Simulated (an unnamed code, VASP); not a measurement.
# LiRh: VASP beside the unnamed code

Wanted: the spread between two codes on one cell, functional and k mesh.

Main program and level: unnamed code; plane waves, with VASP 6.6.1 beside it; electric field gradients at LDA and electric field gradients at r2SCAN.

**1. The structure**

The structure is hexagonal, space group P-6m2 (No. 187). Conventional cell: a = 2.652 Å, b = 2.652 Å, c = 4.327 Å, α = 90.00°, β = 90.00°, γ = 120.00°. Nearest to Rh lie 6 Li at 2.65 Å and 6 Rh at 2.65 Å. Nearest to Li lie 6 Rh at 2.65 Å and 6 Li at 2.65 Å. Farther neighbours are not listed.

**2. VASP: electric field gradients, LDA**

Field gradients test the density near the nuclei, where the PAW reconstruction matters most.

Lines of VASP's logs that name or quote its potential files are left out.

INCAR

```
SYSTEM = LiRh
PREC = Accurate
ENCUT = 700
EDIFF = 1E-07
NELM = 100
ISMEAR = -1
SIGMA = 0.05
LREAL = .FALSE.
ALGO = Normal
GGA = CA
NBANDS = 15
LORBIT = 11
LWAVE = .FALSE.
LCHARG = .FALSE.
KPAR = 2
LEFG = .TRUE.
ICORELEVEL = 1
LASPH = .TRUE.
```

POSCAR

```
LiRh
1.0
    2.6523004602      0.0000000000      0.0000000000
   -1.3261502301      2.2969595770      0.0000000000
    0.0000000000      0.0000000000      4.3266044100
Rh Li
1 1
Direct
    0.6666666667      0.3333333333      0.0000000000
    0.0000000000      0.0000000000      0.5000000000
```

KPOINTS

```
Automatic mesh
0
Gamma
12 12 6
0 0 0
```

Potentials, in the order of the species: Rh_pv and Li_sv (PBE family, release 64).

The run is started by

```
$ mpirun -np 2 vasp_std
```

Numbers of over 12 decimals in the logs are rounded to 6 here.

Output:

```text
[banner, memory and clock lines left out]
running    2 mpi-ranks, on    1 nodes
 distrk:  each k-point on    1 cores,    2 groups
 distr:  one band on    1 cores,    1 groups

 POSCAR found type information on POSCAR RhLi
 POSCAR found :  2 types and       2 ions
|                                                                             |
|               ----> ADVICE to this user running VASP <----                  |
|                                                                             |
|     You enforced a specific xc type in the INCAR file but a different       |
|     [... a line on the potential file left out ...]
|     I HOPE YOU KNOW WHAT YOU ARE DOING!                                     |
|                                                                             |

 LDA part: xc-table for (Slater(with rela. corr.)+CA(PZ))
 , standard interpolation
 POSCAR, INCAR and KPOINTS ok, starting setup
 FFT: planning ... GRIDC
 FFT: planning ... GRID_SOFT
 FFT: planning ... GRID
 WAVECAR not read
 entering main loop
       N       E                     dE             d eps       ncg     rms          rms(c)
DAV:   1     0.163773801497E+03    0.16377E+03   -0.12643E+04  2280   0.163E+03
DAV:   2    -0.672134155394E+01   -0.17050E+03   -0.16471E+03  2427   0.408E+02
DAV:   3    -0.119162366819E+02   -0.51949E+01   -0.50818E+01  4018   0.609E+01
DAV:   4    -0.120798203810E+02   -0.16358E+00   -0.16340E+00  2548   0.877E+00
DAV:   5    -0.120826948856E+02   -0.28745E-02   -0.28744E-02  3085   0.995E-01    0.988E+00
DAV:   6    -0.113122037573E+02    0.77049E+00   -0.47117E+00  2672   0.309E+01    0.275E+00
DAV:   7    -0.111258076454E+02    0.18640E+00   -0.52522E-01  2658   0.760E+00    0.126E+00
DAV:   8    -0.111063452246E+02    0.19462E-01   -0.22533E-02  3193   0.134E+00    0.329E-01
DAV:   9    -0.111056586661E+02    0.68656E-03   -0.34858E-03  2878   0.501E-01    0.988E-02
DAV:  10    -0.111056542875E+02    0.43786E-05   -0.15774E-04  3160   0.133E-01    0.153E-02
DAV:  11    -0.111056565640E+02   -0.22765E-05   -0.10634E-05  2891   0.301E-02    0.548E-03
DAV:  12    -0.111056563389E+02    0.22513E-06   -0.58549E-07  2882   0.694E-03    0.493E-04
DAV:  13    -0.111056563422E+02   -0.32987E-08   -0.26289E-08  2009   0.147E-03
ion   1
     0.0000000     0.0000000    -0.0000000    13.5875625    -0.0000000     0.0000000
     0.0000545     0.0000000    -0.0000000    13.5875624    -0.0000000     0.0000000
     0.0000750     0.0000000    -0.0000000    13.5875623    -0.0000000     0.0000000
     0.0001033     0.0000000    -0.0000000    13.5875621    -0.0000000     0.0000000
     0.0001422     0.0000000    -0.0000000    13.5875617    -0.0000000     0.0000000

     0.0000000     0.0000000    -0.0000000    11.8095836    -0.0000000     0.0000000
     0.0000545     0.0000000    -0.0000000    11.8296856    -0.0000000     0.0000000
     0.0000750     0.0000000    -0.0000000    11.8408284    -0.0000000     0.0000000
     0.0001033     0.0000000    -0.0000000    11.8588303    -0.0000000     0.0000000
     0.0001422     0.0000000    -0.0000000    11.8877957    -0.0000000     0.0000000

ion   2
     0.0000000    -0.0000000    -0.0000000     1.0449470     0.0000000     0.0000000
     0.0000222    -0.0000000    -0.0000000     1.0449470     0.0000000     0.0000000
     0.0000306    -0.0000000    -0.0000000     1.0449470     0.0000000     0.0000000
     0.0000422    -0.0000000    -0.0000000     1.0449469     0.0000000     0.0000000
     0.0000581    -0.0000000    -0.0000000     1.0449469     0.0000000     0.0000000

     0.0000000    -0.0000000    -0.0000000     1.1735346     0.0000000     0.0000000
     0.0000222    -0.0000000    -0.0000000     1.1735346     0.0000000     0.0000000
     0.0000306    -0.0000000    -0.0000000     1.1735345     0.0000000     0.0000000
     0.0000422    -0.0000000    -0.0000000     1.1735345     0.0000000     0.0000000
     0.0000581    -0.0000000    -0.0000000     1.1735345     0.0000000     0.0000000

   1 F= -.11105656E+02 E0= -.11101185E+02  d E =-.894349E-02
```

OUTCAR, selected parts (step 2):

```text
ion  position               nearest neighbor table
   1  0.667  0.333  0.000-   2 2.65   2 2.65   2 2.65   2 2.65   2 2.65   2 2.65
   2  0.000  0.000  0.500-   1 2.65   1 2.65   1 2.65   1 2.65   1 2.65   1 2.65

  LATTYP: Found a hexagonal cell.
 ALAT       =     2.6523004602
 C/A-ratio  =     1.6312648114

 Subroutine GETGRP returns: Found 12 space group operations
 (whereof 12 operations were pure point group operations)

The static configuration has the point symmetry D_3h.

 Found     76 irreducible k-points:

   k-points           NKPTS =     76   k-points in BZ     NKDIM =     76   number of bands    NBANDS=     15

   dimension x,y,z NGX =    24 NGY =   24 NGZ =   40
   dimension x,y,z NGXF=    48 NGYF=   48 NGZF=   80

   ENCUT  =  700.0 eV  51.45 Ry    7.17 a.u.   5.72  5.72  9.33*2*pi/ulx,y,z

   NELECT =      18.0000    total number of electrons

 k-points in reciprocal lattice and weights: Automatic mesh
   0.00000000  0.00000000  0.00000000       0.001
   0.08333333  0.00000000  0.00000000       0.007
   0.16666667  0.00000000  0.00000000       0.007
   0.25000000  0.00000000  0.00000000       0.007
   0.33333333  0.00000000  0.00000000       0.007
   0.41666667  0.00000000  0.00000000       0.007
   0.50000000  0.00000000  0.00000000       0.003
   0.08333333  0.08333333  0.00000000       0.007
   0.16666667  0.08333333  0.00000000       0.014
[...]
0.33333333  0.25000000  0.50000000       0.014
   0.33333333  0.33333333  0.50000000       0.002

 the core state eigenenergies are
   1-  1s -23024.1100  2s  -3329.2500  2p  -2982.3416  3s   -586.4087  3p   -472.4048
       3d   -290.2655  4s    -71.6553
   2-

 E-fermi :   6.4126

 k-point     1 :       0.0000    0.0000    0.0000
  band No.  band energies     occupation
    ...
      4     -37.7200      2.00000
      5       0.3772      2.00000
      6       2.7922      2.00000
      7       4.1941      2.00000
      8       4.1941      2.00000
      9       6.6515      0.01668
     10       6.6515      0.01668
     11       7.1174      0.00000
     12      14.0690      0.00000
     13      23.9173      0.00000
    ...

 k-point     2 :       0.0833    0.0000    0.0000
  band No.  band energies     occupation
    ...
      5       0.6305      2.00000
      6       2.8879      2.00000
      7       4.0525      2.00000
      8       4.3866      2.00000
      9       5.7236      2.00000
     10       6.6010      0.04513
     11       8.1596      0.00000
     12      14.0502      0.00000
     13      23.0365      0.00000
     14      23.5187      0.00000
    ...

 k-point     3 :       0.1667    0.0000    0.0000
  band No.  band energies     occupation
    ...
      6       3.1154      2.00000
      7       3.8284      2.00000
      8       4.7386      2.00000
      9       4.9386      2.00000
     10       6.4656      0.51470
     11       9.4955      0.00000
     12      13.9813      0.00000
     13      20.6596      0.00000
     14      22.1001      0.00000
     15      25.1665      0.00000

  Total       -1.3436378     -1.3436378     -0.6342193     -0.0000000     -0.0000000      0.0000000
  in kB      -81.6713107    -81.6713107    -38.5502148     -0.0000000     -0.0000000      0.0000000
  external PRESSURE =     -67.2976120 kB  Pullay stress =       0.0000000 kB

  energy-cutoff  :      700.00
  volume of cell :       26.36
      direct lattice vectors                 reciprocal lattice vectors
     2.652300460  0.000000000  0.000000000     0.377031190  0.217679059  0.000000000
    -1.326150230  2.296959577  0.000000000     0.000000000  0.435358119  0.000000000
     0.000000000  0.000000000  4.326604410     0.000000000  0.000000000  0.231128133

 POSITION                                       TOTAL-FORCE (eV/Angst)
 -----------------------------------------------------------------------------------
      1.32615      0.76565      0.00000         0.000000     -0.000000      0.000000
      0.00000      0.00000      2.16330        -0.000000      0.000000      0.000000
 -----------------------------------------------------------------------------------
    total drift:                               -0.000000      0.000000      0.000000

  FREE ENERGIE OF THE ION-ELECTRON SYSTEM (eV)
  ---------------------------------------------------
  free  energy   TOTEN  =       -11.1056563422 eV

  energy  without entropy=      -11.0967128492  energy(sigma->0) =      -11.10118460

 Electric field gradients after diagonalization (V/A^2)
 (convention: |V_zz| > |V_xx| > |V_yy|)
----------------------------------------------------------------------
 ion       V_xx      V_yy      V_zz     asymmetry (V_yy - V_xx)/ V_zz
----------------------------------------------------------------------
   1       6.422     6.421   -12.844       0.000
   2       0.943     0.940    -1.883       0.002
----------------------------------------------------------------------

 total charge
# of ion       s       p       d       tot
------------------------------------------
    1        0.431   6.216   7.154  13.801
    2        2.041   0.101   0.000   2.142
--------------------------------------------------
tot          2.472   6.317   7.154  15.943

[... 3 further parts left out ...]
```

The run ends at a pressure of -6.73 GPa.

**3. The unnamed code: electric field gradients, LDA**

The unnamed code runs on its default PAW (the set named soft_2) files.

The same cell, functional (in two slightly different forms), mesh and smearing now go to the unnamed code, which takes its cutoff from its data sets.

input.yaml

```yaml
crystal:
  lattice:
    - [2.6523004602, 0.0, 0.0]
    - [-1.3261502301, 2.296959577, 0.0]
    - [0.0, 0.0, 4.32660441]
  atoms:
    - { symbol: Rh, position: [0.6666666667, 0.3333333333, 0.0] }
    - { symbol: Li, position: [0.0, 0.0, 0.5] }
hamiltonian:
  xc: lda
  pseudopotentials: { kind: paw }
kpoints:
  mp_grid: { grid: [12, 12, 6] }
scf:
  occupations: { method: fermi_dirac, width: 0.05 }
  n_extra_bands: 4
output:
  forces: true
  stress: true
  eigenvalues: true
  efg: {}
```

The run is started by

```
$ dft run input.yaml --threads 2 --pin off --max-ram 4608MiB --backend cpu --events-out ev --progress --plain --runs-dir out
```

Output:

```text
scf.n_extra_bands = 4 over 10 filled bands (N_el = 20.0): the run solves 14 bands
Rh: output.efg is read without spin–orbit coupling, which moves field gradients at and beside such atoms by some per cent and up to a factor of two; PAW files take it under magnetization.noncollinear and magnetization.spin_orbit
Engine: dft, aarch64-unknown-linux-gnu
Pseudopotentials: kind: paw
Pseudopotential: Rh, paw, valence charge 17, recommended cutoff 420 eV (normal), Rh.paw
Pseudopotential: Li, paw, valence charge 3, recommended cutoff 420 eV (normal), Li.paw
Functional definition: SPW92
  exchange = slater_x
  correlation = pw_c
Crystal: 2 atoms, lattice volume = 26.359 Å³
Basis set: ecut = 420 eV, 537 PW (Γ)
Bands: 14, of which v1, the nominal top of the filled ones, is band 10 counted from 1 (9 counted from 0)
Symmetry: 12 space group operations
Space group: P-6m2 (ITA 187), of the structure as read, at distance tolerance 3.0e-5 Å
k-points: 76 of 864 (time reversal used)
Non-local potential: Rh, projectors of the file, l = 0: 3, l = 1: 2, l = 2: 2, l = 3: 1
Non-local potential: Li, projectors of the file, l = 0: 3, l = 1: 2, l = 2: 1
PAW form: soft (Blöchl's): semilocal exchange-correlation on the pseudo side does not see the compensation charge
PAW frozen core: Rh, regenerated for the run's functional, and the local potential with it (the file was generated under x = pbe(κ = 0.804, μ = 0.219515), c = pbe(β = 0.066725))
PAW one-centre angular grid: Rh, 590 points (default); XC on 64 Gauss nodes
PAW one-centre angular grid: Li, 110 points (default); XC on 64 Gauss nodes
Initial density: superposition of atomic densities (neutral atoms: chi_scale 0, normalization atom), corrected by the library's trained network
Initial wavefunctions: pseudopotential atomic-orbital guess
Functional: x = slater, c = lda
SCF iter   1: F=—  HF=-6480.627097 eV  |F-HF|=—  |Δ(HF+E_count)|=         —  Δρ=1.23e-2  dr2=1.11e-2  ethr=1.77e-3  ⟨swp⟩=5.4  Hψ=5247  notcnv=0
preconditioner: auto → none  [metal: Δε(μ)=0.131 eV  Ē_g=8.645 eV  σ=0.050 eV  W_gap=0.44  n_scr=2 (ndim 8)  ℏωp=22.9 eV  f_vac=0.000  D(μ)=1.01/eV (n_scr^D=2)  sad-step TF]
SCF iter   2: F=—  HF=-6480.622434 eV  |F-HF|=—  |Δ(HF+E_count)|=   4.66e-3  Δρ=6.63e-3  dr2=5.55e-3  ethr=5.57e-5  ⟨swp⟩=2.0  Hψ=2306  notcnv=0  defer=4
SCF iter   3: F=—  HF=-6480.620224 eV  |F-HF|=—  |Δ(HF+E_count)|=   2.21e-3  Δρ=6.48e-4  dr2=6.06e-5  ethr=2.77e-5  ⟨swp⟩=2.0  Hψ=1758  notcnv=0  defer=4
SCF iter   4: F=—  HF=-6480.620209 eV  |F-HF|=—  |Δ(HF+E_count)|=   1.48e-5  Δρ=1.84e-4  dr2=7.68e-6  ethr=3.03e-7  ⟨swp⟩=2.8  Hψ=1888  notcnv=0  defer=4
SCF iter   5: F=—  HF=-6480.620208 eV  |F-HF|=—  |Δ(HF+E_count)|=   1.24e-6  Δρ=4.33e-5  dr2=3.86e-7  ethr=3.84e-8  ⟨swp⟩=2.3  Hψ=1550  notcnv=0  defer=4
SCF iter   6: F=-6480.620208 eV  HF=-6480.620208 eV  |F-HF|=1.17e-9  |Δ(HF+E_count)|=   8.99e-8  Δρ=3.85e-6  dr2=1.51e-9  ethr=5.00e-10  ⟨swp⟩=5.1  Hψ=4502  notcnv=0
SCF 1 converged in 6 iterations: F = -6480.620208 eV  dr2 = 1.51e-9
  greatest PAW one-centre occupation: 1.000 electrons in one spin orbital (limit 2), on the Li atom at site 1 (counted from 0), in its partial waves of l = 0
SCF converged after 6 iterations
Free energy (F): -6480.620208 eV
Harris-Foulkes:  -6480.620208 eV  (|F-HF|=1.17e-9)
Internal energy: -6480.611351 eV  (E = F + TS)
E sigma→0 (E₀):  -6480.615779 eV
Entropy (-TS):   -0.008857 eV (-4.429 meV/atom)
Fermi energy:    12.170360 eV
--- Per-component energies (eV) ---
  E_band       = -299.351509
  E_kinetic    = 596.093894
  E_local      = -2558.076967  (includes V_loc(G=0)·N_el)
  E_nonlocal   = 328.949699
  E_hartree    = 955.986343
  E_xc         = -230.976048
  E_vxc        = -291.665403  (∫ρ·V_xc dr)
  E_paw        = -3483.042675  (= ΣΔE_a)
  E_vpaw       = -286.627529  (= ΣTr[D̂ρ^β])
  E_aug_tail   = 0.000819  (compensation charges beyond the density's cutoff)
  E_ewald      = -2090.168898
  E_core_change = 0.622482  (= ΣΔE_core)
  E_smearing   = -0.008857  (= −TS)
  E_closure    = 0.000000  (closes the sum)
  Σ components = -6480.620208   (vs F -6480.620208, Δ=0.00e0)
--- Forces (eV/Å), atoms counted from 1 ---
  atom   1  Rh     0.00000000     0.00000000     0.00000000
  atom   2  Li    -0.00000000    -0.00000000     0.00000000
  max |Σ_I F_I| component: 7.81e-18 eV/Å
--- Stress (GPa, compression-positive) ---
       -8.510360       0.000000       0.000000
        0.000000      -8.510360       0.000000
        0.000000       0.000000      -4.061882
  P = ⅓ Tr σ = -7.0275 GPa (-70.275 kbar)
--- PAW observables at the nuclei: V_zz in 10²¹ V/m², potentials from the cell's mean, atoms counted from 1 ---
  atom   1  Rh V_zz =    -5.628017   η = 0.0000   by run symmetry: allowed
            electrostatic potential = -7019.345996 V   contact ρ = none
  atom   2  Li V_zz =    -0.249997   η = 0.0000   by run symmetry: allowed
            electrostatic potential = -173.975461 V   contact ρ = none
--- Band table (eV; the first three rows and the last of 76) ---
  k-point 0: bands = [... 6 lower, 8.5525, 9.9662, 9.9662, 12.4083, 12.4083, 12.8757, 19.8073, 29.5029]
  k-point 1: bands = [... 6 lower, 8.6822, 9.9682, 9.9682, 12.2911, 12.3997, 12.3997, 20.6783, 29.3920]
  k-point 2: bands = [... 6 lower, 9.1113, 9.9723, 9.9723, 11.1192, 12.3827, 12.3827, 22.6585, 28.5188]
  k-point 75: bands = [... 6 lower, 9.5744, 9.7074, 9.7622, 11.5421, 15.7386, 18.1735, 19.5692, 20.7786]
```

It took 1.8 s on 2 threads of Arm Neoverse V2, shared host; peak memory 0.33 GiB; 3 s of CPU time.

Reading the cycles: dr2 is the Hartree energy of the density residual (eV), the measure of convergence; HF is the Harris–Foulkes estimate of the energy, which meets the free energy F at convergence.

The run ends at a pressure of -7.03 GPa.

**4. Side by side**

Known differences besides the potentials themselves: the two LDA forms differ slightly; the unnamed code adds the response of the frozen cores to the gradients, VASP leaves it out; the data sets hold 20 valence electrons in the unnamed code (default PAW (the set named soft_2) files) and 18 in VASP; the cutoff is 420 eV in the unnamed code and 700 eV in VASP; VASP's log shows a relativistic correction to its local exchange, the unnamed code's none. Total energies have different zeros and are not compared.

Both answers:

```
         quantity  unnamed  VASP  difference
   pressure (GPa)   -7.03  -6.73       -0.30
Vzz at Rh1 (V/Å²)   -56.3  -12.8       -43.4
Vzz at Li2 (V/Å²)    -2.5   -1.9        -0.6
```

**5. What the set-up changes**

Further runs change the set-up of one program: the unnamed code's method, potentials or start, or VASP's data sets, cutoff or form of LDA. The table gives the unnamed code less VASP for each quantity, since a change that brings one quantity closer may part another.

```
                                    run  pressure (GPa)  Vzz at Rh1 (V/Å²)  Vzz at Li2 (V/Å²)
                               as above           -0.30                -43              -0.62
                   cores kept as stored           -0.24                -25              -0.62
The unnamed code's larger PAW set (cutoff 780 eV)           -0.26                -34              -0.38
```

Wall times of the further runs, in the table's order: the unnamed code 1.5 s and the unnamed code 3.6 s, on 2 threads of Arm Neoverse V2, shared host.

(Continued in part 2 of 2.)

[Lines on the potential files, build, host, timing and source positions are cut from VASP's logs without a mark.]

[Logs are printed without paths, hosts, clocks, repeated set-up lines and the standing remarks that a program may print on its own settings, such as how far it seeks lower states.]

[Hosts, paths, dates, database ids (printed as entryN), source tags and the programs' standing remarks are cut or masked in the printed files.]
